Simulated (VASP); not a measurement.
# NaMgF3 (P4/mmm) in VASP: a series of runs

The runs below take NaMgF3 through single point, with PBEsol.

All numbers are computed with VASP 6.6.1; they aren't measurements. Logs are shortened: lines on timing, memory, paths and dates and some standing lists are left out, and cuts for length are marked.

## (1) The cell of the first run

The structure is tetragonal, space group P4/mmm (No. 123). The conventional cell has a = 4.435 Å, b = 4.435 Å, c = 3.135 Å, α = 90.00°, β = 90.00°, γ = 90.00°. Na (site symmetry 4/mmm) has 12 F at 2.72 to 3.14 Å and 2 Na at 3.14 Å and 8 Mg at 3.51 Å within 3.6 Å. Within 2.1 Å of Mg (site symmetry 4/mmm) lie 2 F at 1.57 Å. F (site symmetry 4/mmm) has 2 Mg at 1.57 Å within 2.1 Å. F (site symmetry mmm) has 2 Mg at 2.22 Å and 4 Na at 2.72 Å and 4 F at 2.72 Å within 2.9 Å.

## (2) Single point, PBEsol

Input file INCAR:

```
PREC = Accurate
ENCUT = 520
EDIFF = 1E-6
ISMEAR = 0
SIGMA = 0.05
LREAL = F
LASPH = T
NELM = 60
ALGO = Normal
ISIF = 2
LWAVE = F
LCHARG = F
GGA = PS
NBANDS = 23
```

Input file KPOINTS:

```
Automatic mesh
0
Gamma
  6 6 6
```

Input file POSCAR:

```
NaMgF3
1.0
    4.4348900874      0.0000000000      0.0000000000
    0.0000000000      4.4348900874      0.0000000000
    0.0000000000      0.0000000000      3.1354672918
Na Mg F
1 1 3
Direct
    0.0000000000      0.0000000000      0.0000000000
    0.5000000000      0.5000000000      0.5000000000
    0.5000000000      0.5000000000      0.0000000000
    0.5000000000      0.0000000000      0.5000000000
    0.0000000000      0.5000000000      0.5000000000
```

Potentials or basis: VASP PAW PBE potentials, release 64 (Na_pv, Mg, F).

Started as:

```bash
cat potpaw_PBE.64/Na_pv/POTCAR potpaw_PBE.64/Mg/POTCAR potpaw_PBE.64/F/POTCAR > POTCAR
mpirun -np 1 vasp_std > vasp.out
```

OUTCAR:

```text
PREC = Accurate
   ENCUT = 520
   EDIFF = 1E-6
   ISMEAR = 0
   LREAL = F
   LASPH = T
   NELM = 60
   ISIF = 2
   GGA = PS

 ion  position               nearest neighbor table
   1  0.000  0.000  0.000-
   2  0.500  0.500  0.500-   3 1.57   3 1.57   5 2.22   4 2.22   4 2.22   5 2.22
   3  0.500  0.500  0.000-   2 1.57   2 1.57
   4  0.500  0.000  0.500-   2 2.22   2 2.22
   5  0.000  0.500  0.500-   2 2.22   2 2.22

  LATTYP: Found a simple tetragonal cell.
 ALAT       =     4.4348900874
 C/A-ratio  =     0.7070000000

  Lattice vectors:

 A1 = (   4.4348900874,   0.0000000000,   0.0000000000)
 A2 = (   0.0000000000,   4.4348900874,   0.0000000000)
 A3 = (   0.0000000000,   0.0000000000,   3.1354672918)

Analysis of symmetry for initial positions (statically):
=====================================================================
 Subroutine PRICEL returns:
 Original cell was already a primitive cell.

 Routine SETGRP: Setting up the symmetry group for a
 simple tetragonal supercell.

 Subroutine GETGRP returns: Found 16 space group operations
 (whereof 16 operations were pure point group operations)
 out of a pool of 16 trial point group operations.

The static configuration has the point symmetry D_4h.

Analysis of symmetry for dynamics (positions and initial velocities):
=====================================================================
 Subroutine PRICEL returns:
 Original cell was already a primitive cell.

 Routine SETGRP: Setting up the symmetry group for a
 simple tetragonal supercell.

 Subroutine GETGRP returns: Found 16 space group operations
 (whereof 16 operations were pure point group operations)
 out of a pool of 16 trial point group operations.

The dynamic configuration has the point symmetry D_4h.

 Subroutine INISYM returns: Found 16 space group operations
 (whereof 16 operations are pure point group operations),
 and found     1 'primitive' translations

----------------------------------------------------------------------------------------

                                     Primitive cell

  volume of cell :      61.6692

  direct lattice vectors                    reciprocal lattice vectors
[... 91 lines left out ...]
   ENCUT  =  520.0 eV  38.22 Ry    6.18 a.u.   8.25  8.25  5.83*2*pi/ulx,y,z
   NELM   =     60;   NELMIN=  2; NELMDL= -5     # of ELM steps
   EDIFF  = 0.1E-05   stopping-criterion for ELM
   LREAL  =      F    real-space projection
   EDIFFG = 0.1E-04   stopping-criterion for IOM
   NSW    =      0    number of steps for IOM
   IBRION =     -1    ionic relax: 0-MD 1-quasi-New 2-CG
   NFREE  =      0    steps in history (QN), initial steepest desc. (CG)
   ISIF   =      2    stress and relaxation
   ISYM   =      2    0-nonsym 1-usesym 2-fastsym
   POTIM  = 0.5000    time-step for ionic-motion
   TEBEG  =    0.0;   TEEND  =   0.0 temperature during run
   PSTRESS=    0.0 pullay stress
   NELECT =      30.0000    total number of electrons
   NUPDOWN=      -1.0000    fix difference up-down
   EMIN   =  10.00;   EMAX   =-10.00  energy-range for DOS
   EFERMI =   0.00;   METHOD = LEGACY
   ISMEAR =     0;   SIGMA  =   0.05  broadening in eV -4-tet -1-fermi 0-gaus
   EFERMI_NEDOS =   21; number of points for ismear=-14 and -15
   IALGO  =     38    algorithm
   IMIX   =      4    mixing-type and parameters
     AMIX     =   0.40;   BMIX     =  1.00
     AMIX_MAG =   1.60;   BMIX_MAG =  1.00
  volume/ion in A,a.u.               =      12.33        83.23
  Fermi-wavevector in a.u.,A,eV,Ry     =   1.287536  2.433090 22.555030  1.657748
  Thomas-Fermi vector in A             =   2.419544
   LORBIT       =      0    0 simple, 1 ext, 2 COOP (PROOUT), +10 PAW based schemes
   GGA     = PS    functional components
   LHFCALC =     F    Hartree Fock is set to
   AEXX    =    0.0000 exact exchange contribution
   IVDW    =     0    specifies the selected vdW correction
   LEPSILON=     F    determine dielectric tensor
   LRPA    =     F    only Hartree local field effects (RPA)
 non-spin polarized calculation
 Gauss-broadening in eV      SIGMA  =   0.05
  energy-cutoff  :      520.00
  volume of cell :       61.67
 maximum number of plane-waves:      1682
 NGX is ok and might be reduce to    36
   NGX = 17   NGY = 17   NGZ = 11

 number of electron      29.9999978 magnetization

 Free energy of the ion-electron system (eV)
  ---------------------------------------------------
  ext. energy  EPLUGINS =         0.00000000
  ---------------------------------------------------
  free energy    TOTEN  =       -22.21167442 eV

  energy without entropy =      -22.21167442  energy(sigma->0) =      -22.21167442

 E-fermi :  -1.3063     XC(G=0):  -9.3050

 val. band max:       -1.5732306677   @ k =   0.0000   0.0000   0.0000
 cond. band min:       3.7667087900   @ k =   0.0000   0.0000   0.0000
 fundamental gap:      5.3399394577
 Fermi energy:        -1.3063314426

 k-point     1 :       0.0000    0.0000    0.0000
  band No.  band energies     occupation
      1     -23.2422      2.00000
      2     -21.9456      2.00000
      3     -21.9386      2.00000
      4     -21.9386      2.00000
      5     -20.8049      2.00000
      6     -20.6563      2.00000
[... 613 lines left out ...]
     22      13.9120      0.00000
     23      15.2922      0.00000

 [... further k-points ...]

------------------------ aborting loop because EDIFF is reached ----------------------------------------

  FORCE on cell =-STRESS in cart. coord.  units (eV):
  Direction    XX          YY          ZZ          XY          YZ          ZX
  --------------------------------------------------------------------------------------
  -------------------------------------------------------------------------------------
  Total       -4.1447034     -4.1447034     27.7707381      0.0000000     -0.0000000      0.0000000
  in kB     -107.6802483   -107.6802483    721.4894884      0.0000000     -0.0000000      0.0000000
  external PRESSURE =     168.7096639 kB  Pullay stress =       0.0000000 kB

 VOLUME and BASIS-vectors are now :
 -----------------------------------------------------------------------------
  energy-cutoff  :      520.00
  volume of cell :       61.67
      direct lattice vectors                 reciprocal lattice vectors
     4.434890087  0.000000000  0.000000000     0.225484731  0.000000000  0.000000000
     0.000000000  4.434890087  0.000000000     0.000000000  0.225484731  0.000000000
     0.000000000  0.000000000  3.135467292     0.000000000  0.000000000  0.318931728

 POSITION                                       TOTAL-FORCE (eV/Angst)
 -----------------------------------------------------------------------------------
      0.00000      0.00000      0.00000         0.000000      0.000000      0.000000
      2.21745      2.21745      1.56773         0.000000      0.000000      0.000000
      2.21745      2.21745      0.00000         0.000000      0.000000      0.000000
      2.21745      0.00000      1.56773         0.000000      0.000000      0.000000
      0.00000      2.21745      1.56773         0.000000      0.000000      0.000000
 -----------------------------------------------------------------------------------
    total drift:                                0.000000      0.000000      0.000000

  FREE ENERGIE OF THE ION-ELECTRON SYSTEM (eV)
  ---------------------------------------------------
  free  energy   TOTEN  =       -22.2116744177 eV

  energy  without entropy=      -22.2116744177  energy(sigma->0) =      -22.21167442
```

OSZICAR:

```text
N       E                     dE             d eps       ncg     rms          rms(c)
DAV:   1     0.274467503836E+03    0.27447E+03   -0.15843E+04  1893   0.138E+03
DAV:   2    -0.474991882924E+01   -0.27922E+03   -0.25920E+03  2170   0.402E+02
DAV:   3    -0.243359685461E+02   -0.19586E+02   -0.19496E+02  2288   0.105E+02
DAV:   4    -0.246282829109E+02   -0.29231E+00   -0.29226E+00  1973   0.140E+01
DAV:   5    -0.246333845392E+02   -0.51016E-02   -0.51014E-02  2281   0.176E+00    0.903E+00
DAV:   6    -0.223051344826E+02    0.23283E+01   -0.73105E+00  2162   0.188E+01    0.289E+00
DAV:   7    -0.222371044289E+02    0.68030E-01   -0.11248E-01  2108   0.459E+00    0.172E+00
DAV:   8    -0.222112307586E+02    0.25874E-01   -0.37761E-02  2714   0.376E+00    0.371E-01
DAV:   9    -0.222114977487E+02   -0.26699E-03   -0.68853E-03  2571   0.894E-01    0.113E-01
DAV:  10    -0.222116799312E+02   -0.18218E-03   -0.11534E-03  2113   0.308E-01    0.219E-02
DAV:  11    -0.222116742661E+02    0.56651E-05   -0.66068E-05  2325   0.841E-02    0.695E-03
DAV:  12    -0.222116744177E+02   -0.15155E-06   -0.64374E-06  2151   0.324E-02
   1 F= -.22211674E+02 E0= -.22211674E+02  d E =-.612615E-16
```

stdout:

```text
POSCAR found type information on POSCAR NaMgF
 POSCAR found :  3 types and       5 ions
 scaLAPACK will be used
 -----------------------------------------------------------------------------
|                                                                             |
|                                                                             |
|     You enforced a specific xc type in the INCAR file but a different       |
|     I HOPE YOU KNOW WHAT YOU ARE DOING!                                     |
|                                                                             |
 -----------------------------------------------------------------------------

 LDA part: xc-table for (Slater+PW92), standard interpolation
 POSCAR, INCAR and KPOINTS ok, starting setup
 FFT: planning ... GRIDC
 FFT: planning ... GRID_SOFT
 FFT: planning ... GRID
 WAVECAR not read
 entering main loop
```

Run time: 28 s. Hardware: 1 thread of Intel Xeon Platinum 8559C (Emerald Rapids), shared host; peak memory 0.21 GiB.

Results:

```
Free energy            : -22.2117 eV
Pressure               : 16.9 GPa
Band gap on the k mesh : 5.34 eV, direct
```

Levels at points of the mesh, in eV from the valence-band top:
| k point | band 11 | band 12 | band 13 | band 14 | band 15 | band 16 | band 17 | band 18 | band 19 | band 20 |
| --- | --- | --- | --- | --- | --- | --- | --- | --- | --- | --- |
| (0.00, 0.00, 0.00) | -0.90 | -0.42 | -0.42 | -0.08 | 0.00 | 5.34 | 11.90 | 13.09 | 13.15 | 13.15 |
| (0.50, 0.00, 0.00) | -1.04 | -0.98 | -0.54 | -0.13 | -0.05 | 7.66 | 8.63 | 12.37 | 14.00 | 14.34 |
| (0.50, 0.50, 0.00) | -1.94 | -0.87 | -0.32 | -0.14 | -0.14 | 9.06 | 9.90 | 9.90 | 11.67 | 17.34 |
| (0.00, 0.00, 0.50) | -1.58 | -1.42 | -0.90 | -0.50 | -0.50 | 8.87 | 10.34 | 13.77 | 13.77 | 13.89 |
| (0.50, 0.00, 0.50) | -1.10 | -1.09 | -0.90 | -0.82 | -0.47 | 10.30 | 10.96 | 11.94 | 12.15 | 13.93 |
| (0.50, 0.50, 0.50) | -1.34 | -0.76 | -0.44 | -0.44 | -0.21 | 10.33 | 11.84 | 11.90 | 11.90 | 12.69 |

Caveat: the PAW data sets were made with another functional, which shifts forces and pressure a little.

## (3) Single point, PBEsol

Input file INCAR:

```
PREC     = Accurate       # precision mode
ENCUT    = 520            # plane-wave cutoff, eV
EDIFF    = 1E-7           # SCF threshold, eV
ISMEAR   = 0              # smearing method
SIGMA    = 0.05           # smearing width, eV
LREAL    = False          # projectors in reciprocal space
LASPH    = True           # aspherical terms in the spheres
NELM     = 80             # most SCF steps
ALGO     = Normal         # electronic algorithm
ISIF     = 2              # what is computed and relaxed
LWAVE    = False          # write WAVECAR
LCHARG   = False          # write CHGCAR
GGA      = PS             # functional
NBANDS   = 23             # bands
```

KPOINTS is that of step 2.

Edit POSCAR of step 2 so:

```diff
@@ -2,5 +2,5 @@
 1.0
-    4.4348900874      0.0000000000      0.0000000000
-    0.0000000000      4.4348900874      0.0000000000
-    0.0000000000      0.0000000000      3.1354672918
+    4.1707711131      0.0000000000      0.0000000000
+    0.0000000000      4.1707711131      0.0000000000
+    0.0000000000      0.0000000000      3.5451554461
 Na Mg F
```

Potentials or basis: VASP PAW PBE potentials, release 64 (Na_pv, Mg, F).

Started as:

```bash
cat potpaw_PBE.64/Na_pv/POTCAR potpaw_PBE.64/Mg/POTCAR potpaw_PBE.64/F/POTCAR > POTCAR
mpirun -np 1 vasp_std > vasp.out
```

OUTCAR:

```text
PREC = Accurate
   ENCUT = 520
   EDIFF = 1E-7
   ISMEAR = 0
   LREAL = False
   LASPH = True
   NELM = 80
   ISIF = 2
   GGA = PS

 ion  position               nearest neighbor table
   1  0.000  0.000  0.000-
   2  0.500  0.500  0.500-   3 1.77   3 1.77   5 2.09   4 2.09   4 2.09   5 2.09
   3  0.500  0.500  0.000-   2 1.77   2 1.77
   4  0.500  0.000  0.500-   2 2.09   2 2.09
   5  0.000  0.500  0.500-   2 2.09   2 2.09

  LATTYP: Found a simple tetragonal cell.
 ALAT       =     4.1707711131
 C/A-ratio  =     0.8500000000

  Lattice vectors:

 A1 = (   4.1707711131,   0.0000000000,   0.0000000000)
 A2 = (   0.0000000000,   4.1707711131,   0.0000000000)
 A3 = (   0.0000000000,   0.0000000000,   3.5451554461)

Analysis of symmetry for initial positions (statically):
=====================================================================
 Subroutine PRICEL returns:
 Original cell was already a primitive cell.

 Routine SETGRP: Setting up the symmetry group for a
 simple tetragonal supercell.

 Subroutine GETGRP returns: Found 16 space group operations
 (whereof 16 operations were pure point group operations)
 out of a pool of 16 trial point group operations.

The static configuration has the point symmetry D_4h.

Analysis of symmetry for dynamics (positions and initial velocities):
=====================================================================
 Subroutine PRICEL returns:
 Original cell was already a primitive cell.

 Routine SETGRP: Setting up the symmetry group for a
 simple tetragonal supercell.

 Subroutine GETGRP returns: Found 16 space group operations
 (whereof 16 operations were pure point group operations)
 out of a pool of 16 trial point group operations.

The dynamic configuration has the point symmetry D_4h.

 Subroutine INISYM returns: Found 16 space group operations
 (whereof 16 operations are pure point group operations),
[... 121 lines left out ...]
     AMIX     =   0.40;   BMIX     =  1.00
     AMIX_MAG =   1.60;   BMIX_MAG =  1.00
  volume/ion in A,a.u.               =      12.33        83.23
  Fermi-wavevector in a.u.,A,eV,Ry     =   1.287536  2.433090 22.555030  1.657748
  Thomas-Fermi vector in A             =   2.419544
   LORBIT       =      0    0 simple, 1 ext, 2 COOP (PROOUT), +10 PAW based schemes
   GGA     = PS    functional components
   LHFCALC =     F    Hartree Fock is set to
   AEXX    =    0.0000 exact exchange contribution
   IVDW    =     0    specifies the selected vdW correction
   LEPSILON=     F    determine dielectric tensor
   LRPA    =     F    only Hartree local field effects (RPA)
 non-spin polarized calculation
 Gauss-broadening in eV      SIGMA  =   0.05
  energy-cutoff  :      520.00
  volume of cell :       61.67
 maximum number of plane-waves:      1680
 NGX is ok and might be reduce to    32
   NGX = 15   NGY = 15   NGZ = 13

 number of electron      30.0000015 magnetization

 Free energy of the ion-electron system (eV)
  ---------------------------------------------------
  ext. energy  EPLUGINS =         0.00000000
  ---------------------------------------------------
  free energy    TOTEN  =       -24.55943095 eV

  energy without entropy =      -24.55943095  energy(sigma->0) =      -24.55943095

 E-fermi :  -1.5423     XC(G=0):  -9.3365

 val. band max:       -1.7889470104   @ k =   0.5000   0.5000   0.5000
 cond. band min:       4.0092885170   @ k =   0.0000   0.0000   0.0000
 fundamental gap:      5.7982355275
 Fermi energy:        -1.5423009238

 k-point     1 :       0.0000    0.0000    0.0000
  band No.  band energies     occupation
      1     -22.2642      2.00000
      2     -21.8289      2.00000
      3     -21.8289      2.00000
      4     -21.8255      2.00000
      5     -21.1100      2.00000
      6     -20.9330      2.00000
[... 613 lines left out ...]
     22      14.5942      0.00000
     23      15.3258      0.00000

 [... further k-points ...]

------------------------ aborting loop because EDIFF is reached ----------------------------------------

  FORCE on cell =-STRESS in cart. coord.  units (eV):
  Direction    XX          YY          ZZ          XY          YZ          ZX
  --------------------------------------------------------------------------------------
  -------------------------------------------------------------------------------------
  Total       -2.7704532     -2.7704532      6.4721862      0.0000000      0.0000000      0.0000000
  in kB      -71.9769446    -71.9769446    168.1487290      0.0000000      0.0000000      0.0000000
  external PRESSURE =       8.0649466 kB  Pullay stress =       0.0000000 kB

 VOLUME and BASIS-vectors are now :
 -----------------------------------------------------------------------------
  energy-cutoff  :      520.00
  volume of cell :       61.67
      direct lattice vectors                 reciprocal lattice vectors
     4.170771113  0.000000000  0.000000000     0.239763817  0.000000000  0.000000000
     0.000000000  4.170771113  0.000000000     0.000000000  0.239763817  0.000000000
     0.000000000  0.000000000  3.545155446     0.000000000  0.000000000  0.282075078

 POSITION                                       TOTAL-FORCE (eV/Angst)
 -----------------------------------------------------------------------------------
      0.00000      0.00000      0.00000         0.000000      0.000000      0.000000
      2.08539      2.08539      1.77258         0.000000      0.000000      0.000000
      2.08539      2.08539      0.00000         0.000000      0.000000      0.000000
      2.08539      0.00000      1.77258         0.000000      0.000000      0.000000
      0.00000      2.08539      1.77258         0.000000      0.000000      0.000000
 -----------------------------------------------------------------------------------
    total drift:                                0.000000     -0.000000     -0.000000

  FREE ENERGIE OF THE ION-ELECTRON SYSTEM (eV)
  ---------------------------------------------------
  free  energy   TOTEN  =       -24.5594309514 eV

  energy  without entropy=      -24.5594309514  energy(sigma->0) =      -24.55943095
```

stdout:

```text
POSCAR found type information on POSCAR NaMgF
 POSCAR found :  3 types and       5 ions
 scaLAPACK will be used
 -----------------------------------------------------------------------------
|                                                                             |
|                                                                             |
|     You enforced a specific xc type in the INCAR file but a different       |
|     I HOPE YOU KNOW WHAT YOU ARE DOING!                                     |
|                                                                             |
 -----------------------------------------------------------------------------

 LDA part: xc-table for (Slater+PW92), standard interpolation
 POSCAR, INCAR and KPOINTS ok, starting setup
 FFT: planning ... GRIDC
 FFT: planning ... GRID_SOFT
 FFT: planning ... GRID
 WAVECAR not read
 entering main loop
```

Wall time 30 s (1 thread of Intel Xeon Platinum 8559C (Emerald Rapids), shared host); peak memory 0.2 GiB.

What came out:

```
Free energy            : -24.5594 eV
Pressure               : 0.8 GPa
Band gap on the k mesh : 5.80 eV, indirect (least direct gap 6.12 eV)
```

Caveat: the PAW data sets were made with another functional, which shifts forces and pressure a little.

(Part 1 of 2 ends here.)
